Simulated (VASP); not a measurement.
# Gap, carriers and strain in CSO, part 8 of 11

Wanted: where the band edges of CSO lie, how heavy the carriers are and how strain moves the gap. The start is a computed cell from the Materials Project.

VASP 6.6.1, plane waves and PAW; the level of theory is named at each step.

So far. Step 12 (Bands of the strained cell, strain hydrostatic 0.5 %): On this path the gap is indirect, 4.92 eV, with the valence top at M and the conduction bottom between Γ and Y. The least direct gap is 5.00 eV. Step 14 (Bands of the strained cell, strain along x -0.5 %): The run ends at a pressure of -0.08 GPa, with forces up to 0.0015 eV/Å.

## 16. Bands of the strained cell, strain along x 0.5 %

Level of this step: PBEsol; plane waves and PAW (C, S, O) (VASP).

INCAR reads:

```
SYSTEM = CSO
PREC = Accurate
ENCUT = 520
EDIFF = 1E-06
NELM = 100
ISMEAR = 0
SIGMA = 0.02
LREAL = .FALSE.
ALGO = Normal
GGA = PS
NBANDS = 21
LORBIT = 11
LWAVE = .FALSE.
LCHARG = .FALSE.
KPAR = 4
ISIF = 2
```

POSCAR reads:

```
CSO
1.0
    2.6137195800     -3.6278610000      0.0000000000
    2.6137195800      3.6278610000      0.0000000000
   -0.9356449500      0.0000000000      4.1416230000
C S O
1 1 1
Direct
    0.5802796836      0.5802796836      0.2483586441
    0.3142532009      0.3142532009      0.9968398526
    0.7812781155      0.7812781155      0.4380805032
```

KPOINTS reads:

```
Automatic mesh
0
Gamma
8 8 8
0 0 0
```

KPOINTS_OPT reads:

```
Line mode
16
Line-mode
Reciprocal
  0.00000000   0.00000000   0.00000000 GAMMA
  0.37976474   0.37976474  -0.54645247 Y

  0.37976474   0.37976474  -0.54645247 Y
  0.43829074   0.43829074  -0.47790966 F

  0.43829074   0.43829074  -0.47790966 F
  0.32123874   0.32123874   0.38500472 H

  0.32123874   0.32123874   0.38500472 H
  0.00000000   0.00000000   0.50000000 Z

  0.00000000   0.00000000   0.50000000 Z
  0.50000000  -0.50000000   0.50000000 I

  0.50000000  -0.50000000   0.50000000 I
  0.56170926  -0.43829074   0.47790966 F1

  0.67876126  -0.32123874  -0.38500472 H1
  0.62023526  -0.37976474  -0.45354753 Y1

  0.62023526  -0.37976474  -0.45354753 Y1
  0.50000000  -0.50000000   0.00000000 X

  0.50000000  -0.50000000   0.00000000 X
  0.00000000   0.00000000   0.00000000 GAMMA

  0.00000000   0.00000000   0.00000000 GAMMA
  0.50000000   0.00000000  -0.50000000 N

  0.50000000   0.00000000   0.00000000 M
  0.00000000   0.00000000   0.00000000 GAMMA
```

The projector-augmented-wave data sets are C, S and O (PBE family, release 64).

Started as:

```console
$ mpirun -np 4 vasp_std
```

The log of the run:

```text
[... set-up lines as in an earlier step ...]
 entering main loop
       N       E                     dE             d eps       ncg     rms          rms(c)
DAV:   1     0.733117987402E+02    0.73312E+02   -0.66412E+03  6300   0.632E+02
DAV:   2    -0.160384452805E+02   -0.89350E+02   -0.83984E+02  8176   0.155E+02
DAV:   3    -0.217314132188E+02   -0.56930E+01   -0.56330E+01  7821   0.388E+01
DAV:   4    -0.217840074389E+02   -0.52594E-01   -0.52575E-01  7904   0.443E+00
[...]
DAV:  12    -0.205715521726E+02   -0.61791E-04   -0.34691E-05  7286   0.339E-02    0.119E-02
DAV:  13    -0.205715610849E+02   -0.89122E-05   -0.75091E-06  7952   0.143E-02    0.711E-03
DAV:  14    -0.205715616196E+02   -0.53476E-06   -0.32715E-07  6354   0.394E-03
   1 F= -.20571562E+02 E0= -.20571562E+02  d E =-.214484E-17
 Start KPOINTS_OPT (optional k-point list driver)
k-point batch [1-150\176]
       N       E                     dE             ncg
DAV:   1    -0.980199333010E+04   -0.74704E+05     6300
DAV:   2    -0.221924690836E+05   -0.12390E+05     8402
DAV:   3    -0.229917288757E+05   -0.79926E+03     7758
DAV:   4    -0.229989053707E+05   -0.71765E+01     7804
DAV:   5    -0.229990012587E+05   -0.95888E-01     7981
DAV:   6    -0.229990031606E+05   -0.19019E-02     8082
DAV:   7    -0.229990032061E+05   -0.45415E-04     7931
DAV:   8    -0.229990032071E+05   -0.10010E-05     5131
DAV:   9    -0.229990032072E+05   -0.15939E-06     5168
k-point batch [151-176\176]
       N       E                     dE             ncg
DAV:   1     0.531683427135E+05   -0.84176E+04     1092
DAV:   2     0.508847330414E+05   -0.22836E+04     1398
DAV:   3     0.507323753284E+05   -0.15236E+03     1358
DAV:   4     0.507309557237E+05   -0.14196E+01     1311
DAV:   5     0.507309372239E+05   -0.18500E-01     1427
DAV:   6     0.507309368677E+05   -0.35616E-03     1397
DAV:   7     0.507309368594E+05   -0.82738E-05     1406
DAV:   8     0.507309368593E+05   -0.18039E-06      892
```

Run time: 41 s. Hardware: 4 MPI ranks of Intel Xeon 6975P-C (Granite Rapids), shared host; peak memory 1.8 GiB; 2.1 min of CPU time.

OUTCAR, selected parts (step 16):

```text
  Total        0.0148003     -0.1098941     -0.0647244      0.0000000      0.0000000     -0.0231865
  in kB        0.3019063     -2.2416863     -1.3202866      0.0000000      0.0000000     -0.4729725
  external PRESSURE =      -1.0866888 kB  Pullay stress =       0.0000000 kB

 POSITION                                       TOTAL-FORCE (eV/Angst)
 -----------------------------------------------------------------------------------
      2.80100      0.00000      1.02861         0.000225      0.000000      0.000673
      0.71005      0.00000      4.12853         0.000395      0.000000     -0.001369
      3.67420      0.00000      1.81436        -0.000620      0.000000      0.000696
 -----------------------------------------------------------------------------------
    total drift:                               -0.000625      0.000000     -0.000500

  FREE ENERGIE OF THE ION-ELECTRON SYSTEM (eV)
  ---------------------------------------------------
  free  energy   TOTEN  =       -20.5715616196 eV

  energy  without entropy=      -20.5715616196  energy(sigma->0) =      -20.57156162

[... 2 parts as in an earlier step ...]

[... 1 further part left out ...]
[key lines of the parts left out:]
E-fermi :  -2.7210
```

The run ends at a pressure of -0.11 GPa, with forces up to 0.0014 eV/Å.

## 17. Strained cell, atoms relaxed

Edit INCAR of step 16 so:

```diff
@@ -10,3 +10,3 @@
 GGA = PS
-NBANDS = 21
+NBANDS = 14
 LORBIT = 11
@@ -15,2 +15,5 @@
 KPAR = 4
+IBRION = 2
+NSW = 30
 ISIF = 2
+EDIFFG = -0.003
```

POSCAR reads:

```
CSO
1.0
    2.6007160000     -3.6097216950      0.0000000000
    2.6007160000      3.6097216950      0.0000000000
   -0.9309900000      0.0000000000      4.1416230000
C S O
1 1 1
Direct
    0.5803402995      0.5803402995      0.2484106748
    0.3135718326      0.3135718326      0.9962053842
    0.7818988679      0.7818988679      0.4386629410
```

KPOINTS is that of step 16.

Started as:

```console
$ mpirun -np 4 vasp_std
```

The log of the run:

```text
[... set-up lines as in an earlier step ...]
 entering main loop
       N       E                     dE             d eps       ncg     rms          rms(c)
DAV:   1     0.846629727456E+02    0.84663E+02   -0.70003E+03  4200   0.947E+02
DAV:   2    -0.144356481309E+02   -0.99099E+02   -0.93493E+02  5918   0.203E+02
DAV:   3    -0.216993823588E+02   -0.72637E+01   -0.72206E+01  5028   0.610E+01
DAV:   4    -0.217813373963E+02   -0.81955E-01   -0.81923E-01  5142   0.774E+00
[...]
DAV:  12    -0.205715358402E+02   -0.59956E-04   -0.40126E-05  4752   0.521E-02    0.102E-02
DAV:  13    -0.205715465796E+02   -0.10739E-04   -0.95307E-06  5250   0.217E-02    0.405E-03
DAV:  14    -0.205715468931E+02   -0.31348E-06   -0.22823E-07  3912   0.494E-03
   1 F= -.20571547E+02 E0= -.20571547E+02  d E =-.205715E+02
[...]
2 F= -.20571546E+02 E0= -.20571546E+02  d E =0.134881E-05
[...]
3 F= -.20571547E+02 E0= -.20571547E+02  d E =-.359819E-06
[...]
4 F= -.20571547E+02 E0= -.20571547E+02  d E =0.264911E-06
[...]
5 F= -.20571547E+02 E0= -.20571547E+02  d E =-.434276E-07
[...]
reached required accuracy - stopping structural energy minimisation
```

Wall time 31 s (4 MPI ranks); peak memory 1.2 GiB.

From OUTCAR (step 17):

```text
  Total        0.0280190     -0.1115235     -0.0562693      0.0000000      0.0000000     -0.0181492
  in kB        0.5772923     -2.2977867     -1.1593503      0.0000000      0.0000000     -0.3739401
  external PRESSURE =      -0.9599482 kB  Pullay stress =       0.0000000 kB

 POSITION                                       TOTAL-FORCE (eV/Angst)
 -----------------------------------------------------------------------------------
      2.78731      0.00000      1.02884        -0.001106      0.000000      0.000013
      0.70364      0.00000      4.12592         0.000293      0.000000     -0.001754
      3.65855      0.00000      1.81675         0.000813      0.000000      0.001740
 -----------------------------------------------------------------------------------
    total drift:                                0.000339     -0.000000     -0.000231

  FREE ENERGIE OF THE ION-ELECTRON SYSTEM (eV)
  ---------------------------------------------------
  free  energy   TOTEN  =       -20.5715472963 eV

  energy  without entropy=      -20.5715472963  energy(sigma->0) =      -20.57154730

[... 2 parts as in an earlier step ...]

[... 2 further parts left out ...]
[key lines of the parts left out:]
E-fermi :  -2.6600
```

## 18. Bands of the strained cell

Edit INCAR of step 17 so:

```diff
@@ -10,3 +10,3 @@
 GGA = PS
-NBANDS = 14
+NBANDS = 21
 LORBIT = 11
@@ -15,5 +15,2 @@
 KPAR = 4
-IBRION = 2
-NSW = 30
 ISIF = 2
-EDIFFG = -0.003
```

POSCAR reads:

```
CSO
1.0
    2.6007160000     -3.6097216950      0.0000000000
    2.6007160000      3.6097216950      0.0000000000
   -0.9309900000      0.0000000000      4.1416230000
C S O
1 1 1
Direct
    0.5803358613      0.5803358613      0.2484138606
    0.3135878567      0.3135878567      0.9962093210
    0.7818872820      0.7818872820      0.4386558184
```

KPOINTS is that of step 17.

KPOINTS_OPT reads:

```
Line mode
16
Line-mode
Reciprocal
  0.00000000   0.00000000   0.00000000 GAMMA
  0.37977123   0.37977123  -0.54645479 Y

  0.37977123   0.37977123  -0.54645479 Y
  0.43771633   0.43771633  -0.47770404 F

  0.43771633   0.43771633  -0.47770404 F
  0.32182613   0.32182613   0.38479445 H

  0.32182613   0.32182613   0.38479445 H
  0.00000000   0.00000000   0.50000000 Z

  0.00000000   0.00000000   0.50000000 Z
  0.50000000  -0.50000000   0.50000000 I

  0.50000000  -0.50000000   0.50000000 I
  0.56228367  -0.43771633   0.47770404 F1

  0.67817387  -0.32182613  -0.38479445 H1
  0.62022877  -0.37977123  -0.45354521 Y1

  0.62022877  -0.37977123  -0.45354521 Y1
  0.50000000  -0.50000000   0.00000000 X

  0.50000000  -0.50000000   0.00000000 X
  0.00000000   0.00000000   0.00000000 GAMMA

  0.00000000   0.00000000   0.00000000 GAMMA
  0.50000000   0.00000000  -0.50000000 N

  0.50000000   0.00000000   0.00000000 M
  0.00000000   0.00000000   0.00000000 GAMMA
```

Started as:

```console
$ mpirun -np 4 vasp_std
```

The log of the run:

```text
[... set-up lines as in an earlier step ...]
 entering main loop
       N       E                     dE             d eps       ncg     rms          rms(c)
DAV:   1     0.727560932857E+02    0.72756E+02   -0.65870E+03  6300   0.631E+02
DAV:   2    -0.160989296160E+02   -0.88855E+02   -0.83586E+02  8239   0.155E+02
DAV:   3    -0.217312234721E+02   -0.56323E+01   -0.55743E+01  7793   0.387E+01
DAV:   4    -0.217826153253E+02   -0.51392E-01   -0.51372E-01  7944   0.438E+00
[...]
DAV:  12    -0.205715378301E+02   -0.60462E-04   -0.34038E-05  7286   0.335E-02    0.119E-02
DAV:  13    -0.205715466501E+02   -0.88200E-05   -0.74135E-06  7994   0.142E-02    0.726E-03
DAV:  14    -0.205715471766E+02   -0.52650E-06   -0.32510E-07  6368   0.392E-03
   1 F= -.20571547E+02 E0= -.20571547E+02  d E =-.172360E-24
 Start KPOINTS_OPT (optional k-point list driver)
k-point batch [1-150\176]
       N       E                     dE             ncg
DAV:   1    -0.974462335620E+04   -0.75866E+05     6308
DAV:   2    -0.220937953523E+05   -0.12349E+05     8221
DAV:   3    -0.228870800367E+05   -0.79328E+03     7784
DAV:   4    -0.228942210918E+05   -0.71411E+01     7719
DAV:   5    -0.228943161524E+05   -0.95061E-01     7950
DAV:   6    -0.228943180070E+05   -0.18545E-02     8073
DAV:   7    -0.228943180506E+05   -0.43616E-04     7930
DAV:   8    -0.228943180515E+05   -0.95061E-06     5072
k-point batch [151-176\176]
       N       E                     dE             ncg
DAV:   1     0.532656300402E+05   -0.79901E+04     1092
DAV:   2     0.510547732327E+05   -0.22109E+04     1382
DAV:   3     0.509102529210E+05   -0.14452E+03     1355
DAV:   4     0.509089194704E+05   -0.13335E+01     1308
DAV:   5     0.509089023370E+05   -0.17133E-01     1427
DAV:   6     0.509089020111E+05   -0.32596E-03     1417
DAV:   7     0.509089020036E+05   -0.75038E-05     1430
DAV:   8     0.509089020034E+05   -0.16077E-06      861
```

It took 38 s on 4 MPI ranks; peak memory 1.8 GiB; 2 min of CPU time.

Parts of OUTCAR (step 18):

```text
  Total        0.0283040     -0.1092831     -0.0555468      0.0000000      0.0000000     -0.0196331
  in kB        0.5831644     -2.2516267     -1.1444650      0.0000000      0.0000000     -0.4045131
  external PRESSURE =      -0.9376424 kB  Pullay stress =       0.0000000 kB

 POSITION                                       TOTAL-FORCE (eV/Angst)
 -----------------------------------------------------------------------------------
      2.78731      0.00000      1.02884        -0.000770      0.000000      0.000271
      0.70364      0.00000      4.12592         0.000342      0.000000     -0.001560
      3.65855      0.00000      1.81675         0.000428      0.000000      0.001289
 -----------------------------------------------------------------------------------
    total drift:                               -0.000415     -0.000000     -0.000528

  FREE ENERGIE OF THE ION-ELECTRON SYSTEM (eV)
  ---------------------------------------------------
  free  energy   TOTEN  =       -20.5715471766 eV

  energy  without entropy=      -20.5715471766  energy(sigma->0) =      -20.57154718

[... 2 parts as in an earlier step ...]

[... 1 further part left out ...]
[key lines of the parts left out:]
E-fermi :  -2.6477
```

Electronic bands along the path, in eV, zero at the valence-band top; v1 is the highest filled band, c1 the lowest empty one:

| point | v4 | v3 | v2 | v1 | c1 | c2 | c3 | c4 |
| --- | --- | --- | --- | --- | --- | --- | --- | --- |
| Γ | -4.12 | -3.93 | -0.17 | -0.05 | 4.96 | 5.01 | 5.61 | 8.53 |
| 0.47 of the way | -4.24 | -4.02 | -0.17 | -0.10 | 5.02 | 5.15 | 6.98 | 8.40 |
| Y | -4.41 | -4.18 | -0.33 | -0.29 | 5.34 | 5.48 | 7.41 | 9.20 |
| 0.47 of the way | -4.41 | -4.29 | -0.39 | -0.37 | 5.46 | 5.61 | 7.59 | 9.19 |
| F | -4.42 | -4.36 | -0.45 | -0.44 | 5.58 | 5.73 | 7.77 | 9.18 |
| 0.47 of the way | -4.39 | -4.16 | -0.31 | -0.16 | 5.15 | 5.49 | 7.71 | 9.12 |
| H | -4.39 | -4.04 | -0.20 | -0.12 | 5.14 | 5.25 | 7.20 | 9.24 |
| 0.47 of the way | -4.25 | -4.23 | -0.16 | -0.06 | 5.12 | 5.37 | 7.59 | 8.71 |
| Z | -4.23 | -4.17 | -0.48 | 0.00 | 5.22 | 5.66 | 7.95 | 8.54 |
| 0.53 of the way | -4.32 | -4.30 | -0.48 | -0.25 | 5.45 | 5.76 | 8.07 | 8.72 |
| I | -4.43 | -4.35 | -0.50 | -0.45 | 5.63 | 5.78 | 7.83 | 9.14 |
| 0.47 of the way | -4.43 | -4.36 | -0.49 | -0.45 | 5.62 | 5.77 | 7.82 | 9.15 |
| F1 | -4.42 | -4.36 | -0.45 | -0.44 | 5.58 | 5.73 | 7.77 | 9.18 |
| jump to H1 | -4.39 | -4.04 | -0.20 | -0.12 | 5.14 | 5.25 | 7.20 | 9.24 |
| 0.47 of the way | -4.40 | -4.08 | -0.25 | -0.19 | 5.21 | 5.34 | 7.25 | 9.21 |
| Y1 | -4.41 | -4.18 | -0.33 | -0.29 | 5.34 | 5.48 | 7.41 | 9.20 |
| 0.53 of the way | -4.29 | -4.02 | -0.25 | -0.24 | 5.13 | 5.25 | 7.28 | 9.39 |
| X | -4.16 | -3.97 | -0.20 | -0.17 | 4.94 | 5.24 | 7.10 | 9.15 |
| 0.47 of the way | -4.14 | -3.95 | -0.19 | -0.15 | 4.97 | 5.05 | 6.75 | 8.50 |
| Γ | -4.12 | -3.93 | -0.17 | -0.05 | 4.96 | 5.01 | 5.61 | 8.53 |
| 0.47 of the way | -4.22 | -3.95 | -0.18 | -0.09 | 4.98 | 5.06 | 6.75 | 8.38 |
| N | -4.27 | -4.04 | -0.15 | -0.05 | 5.02 | 5.29 | 7.18 | 8.63 |
| jump to M | -4.28 | -4.15 | -0.39 | 0.00 | 5.13 | 5.48 | 7.97 | 8.64 |
| 0.47 of the way | -4.20 | -4.11 | -0.26 | -0.07 | 5.05 | 5.24 | 6.64 | 8.59 |
| Γ | -4.12 | -3.93 | -0.17 | -0.05 | 4.96 | 5.01 | 5.61 | 8.53 |

Of the projections kept (C, S, O), the largest for each band there; the rest of the weight can lie on other orbitals:

```csv
point,v4,v3,v2,v1,c1,c2,c3,c4
Γ,O 0.64,S 0.47,S 0.72,S 0.70,C 0.42,C 0.46,S 0.66,C 0.47
Y,O 0.61,S 0.49,S 0.66,S 0.64,C 0.51,C 0.53,S 0.48,S 0.40
F,O 0.61,O 0.39,S 0.66,S 0.66,C 0.48,C 0.48,S 0.48,C 0.58
H,O 0.61,S 0.47,S 0.65,S 0.63,C 0.55,C 0.58,S 0.49,S 0.54
Z,O 0.45,O 0.64,S 0.67,S 0.70,C 0.47,C 0.47,S 0.61,C 0.47
I,O 0.61,O 0.45,S 0.66,S 0.66,C 0.48,C 0.47,S 0.48,C 0.65
```

The path shows an indirect gap of 4.90 eV (valence top at M, conduction bottom between Γ and Y). The least direct gap is 4.98 eV.

## 19. Strained cell, atoms relaxed

Edit INCAR of step 18 so:

```diff
@@ -10,3 +10,3 @@
 GGA = PS
-NBANDS = 21
+NBANDS = 14
 LORBIT = 11
@@ -15,2 +15,5 @@
 KPAR = 4
+IBRION = 2
+NSW = 30
 ISIF = 2
+EDIFFG = -0.003
```

POSCAR reads:

```
CSO
1.0
    2.6007160000     -3.6460003050      0.0000000000
    2.6007160000      3.6460003050      0.0000000000
   -0.9309900000      0.0000000000      4.1416230000
C S O
1 1 1
Direct
    0.5803402995      0.5803402995      0.2484106748
    0.3135718326      0.3135718326      0.9962053842
    0.7818988679      0.7818988679      0.4386629410
```

KPOINTS is that of step 18.

Started as:

```console
$ mpirun -np 4 vasp_std
```

The log of the run:

```text
[... set-up lines as in an earlier step ...]
 entering main loop
       N       E                     dE             d eps       ncg     rms          rms(c)
DAV:   1     0.879838391961E+02    0.87984E+02   -0.70443E+03  4208   0.946E+02
DAV:   2    -0.139461783531E+02   -0.10193E+03   -0.96027E+02  6044   0.205E+02
DAV:   3    -0.216920990072E+02   -0.77459E+01   -0.76954E+01  4962   0.623E+01
DAV:   4    -0.217818191397E+02   -0.89720E-01   -0.89677E-01  5148   0.806E+00
[...]
DAV:  12    -0.205708603294E+02   -0.61386E-04   -0.40705E-05  4788   0.526E-02    0.102E-02
DAV:  13    -0.205708714104E+02   -0.11081E-04   -0.97741E-06  5208   0.220E-02    0.405E-03
DAV:  14    -0.205708717333E+02   -0.32291E-06   -0.23402E-07  3954   0.497E-03
   1 F= -.20570872E+02 E0= -.20570872E+02  d E =-.205709E+02
[...]
N       E                     dE             d eps       ncg     rms          rms(c)
DAV:   1    -0.205708712107E+02    0.19969E-06   -0.16635E-04  4212   0.104E-01    0.115E-02
DAV:   2    -0.205708712937E+02   -0.83005E-07   -0.46921E-06  5460   0.191E-02
   2 F= -.20570871E+02 E0= -.20570871E+02  d E =0.439597E-06
 trial-energy change:    0.000000  1 .order    0.000001   -0.000001    0.000003
 step:   0.3377(harm=  0.3377)  dis= 0.00006  next Energy=   -20.570872 (dE=-0.233E-06)
[...]
N       E                     dE             d eps       ncg     rms          rms(c)
DAV:   1    -0.205708721621E+02   -0.95136E-06   -0.73771E-05  4212   0.697E-02    0.795E-03
DAV:   2    -0.205708721890E+02   -0.26900E-07   -0.22679E-06  4368   0.132E-02
   3 F= -.20570872E+02 E0= -.20570872E+02  d E =-.455659E-06
[...]
reached required accuracy - stopping structural energy minimisation
```

Elapsed: 24 s, on 4 MPI ranks; peak memory 1.2 GiB; 76 s of CPU time.

From OUTCAR (step 19):

```text
  Total        0.0279825     -0.1142458     -0.0583165      0.0000000      0.0000000     -0.0180832
  in kB        0.5708038     -2.3304554     -1.1895747      0.0000000      0.0000000     -0.3688716
  external PRESSURE =      -0.9830754 kB  Pullay stress =       0.0000000 kB

 POSITION                                       TOTAL-FORCE (eV/Angst)
 -----------------------------------------------------------------------------------
      2.78731      0.00000      1.02883        -0.001944      0.000000     -0.000705
      0.70363      0.00000      4.12593         0.001112      0.000000     -0.000850
      3.65856      0.00000      1.81675         0.000832      0.000000      0.001556
 -----------------------------------------------------------------------------------
    total drift:                                0.000028     -0.000000     -0.000219

  FREE ENERGIE OF THE ION-ELECTRON SYSTEM (eV)
  ---------------------------------------------------
  free  energy   TOTEN  =       -20.5708721890 eV

  energy  without entropy=      -20.5708721890  energy(sigma->0) =      -20.57087219

[... 2 parts as in an earlier step ...]

[... 2 further parts left out ...]
[key lines of the parts left out:]
E-fermi :  -2.7098
```

(Continued in part 9 of 11.)

[Lines on the potential files, build, host, timing and source positions are cut from VASP's logs without a mark.]

[Logs are printed without paths, hosts, clocks, repeated set-up lines and the standing remarks that a program may print on its own settings, such as how far it seeks lower states.]

[Hosts, paths, dates, database ids (printed as entryN), source tags and the programs' standing remarks are cut or masked in the printed files.]

[In band tables of VASP the shares of atoms and orbitals are scaled to a sum of 1 inside the atoms' spheres.]
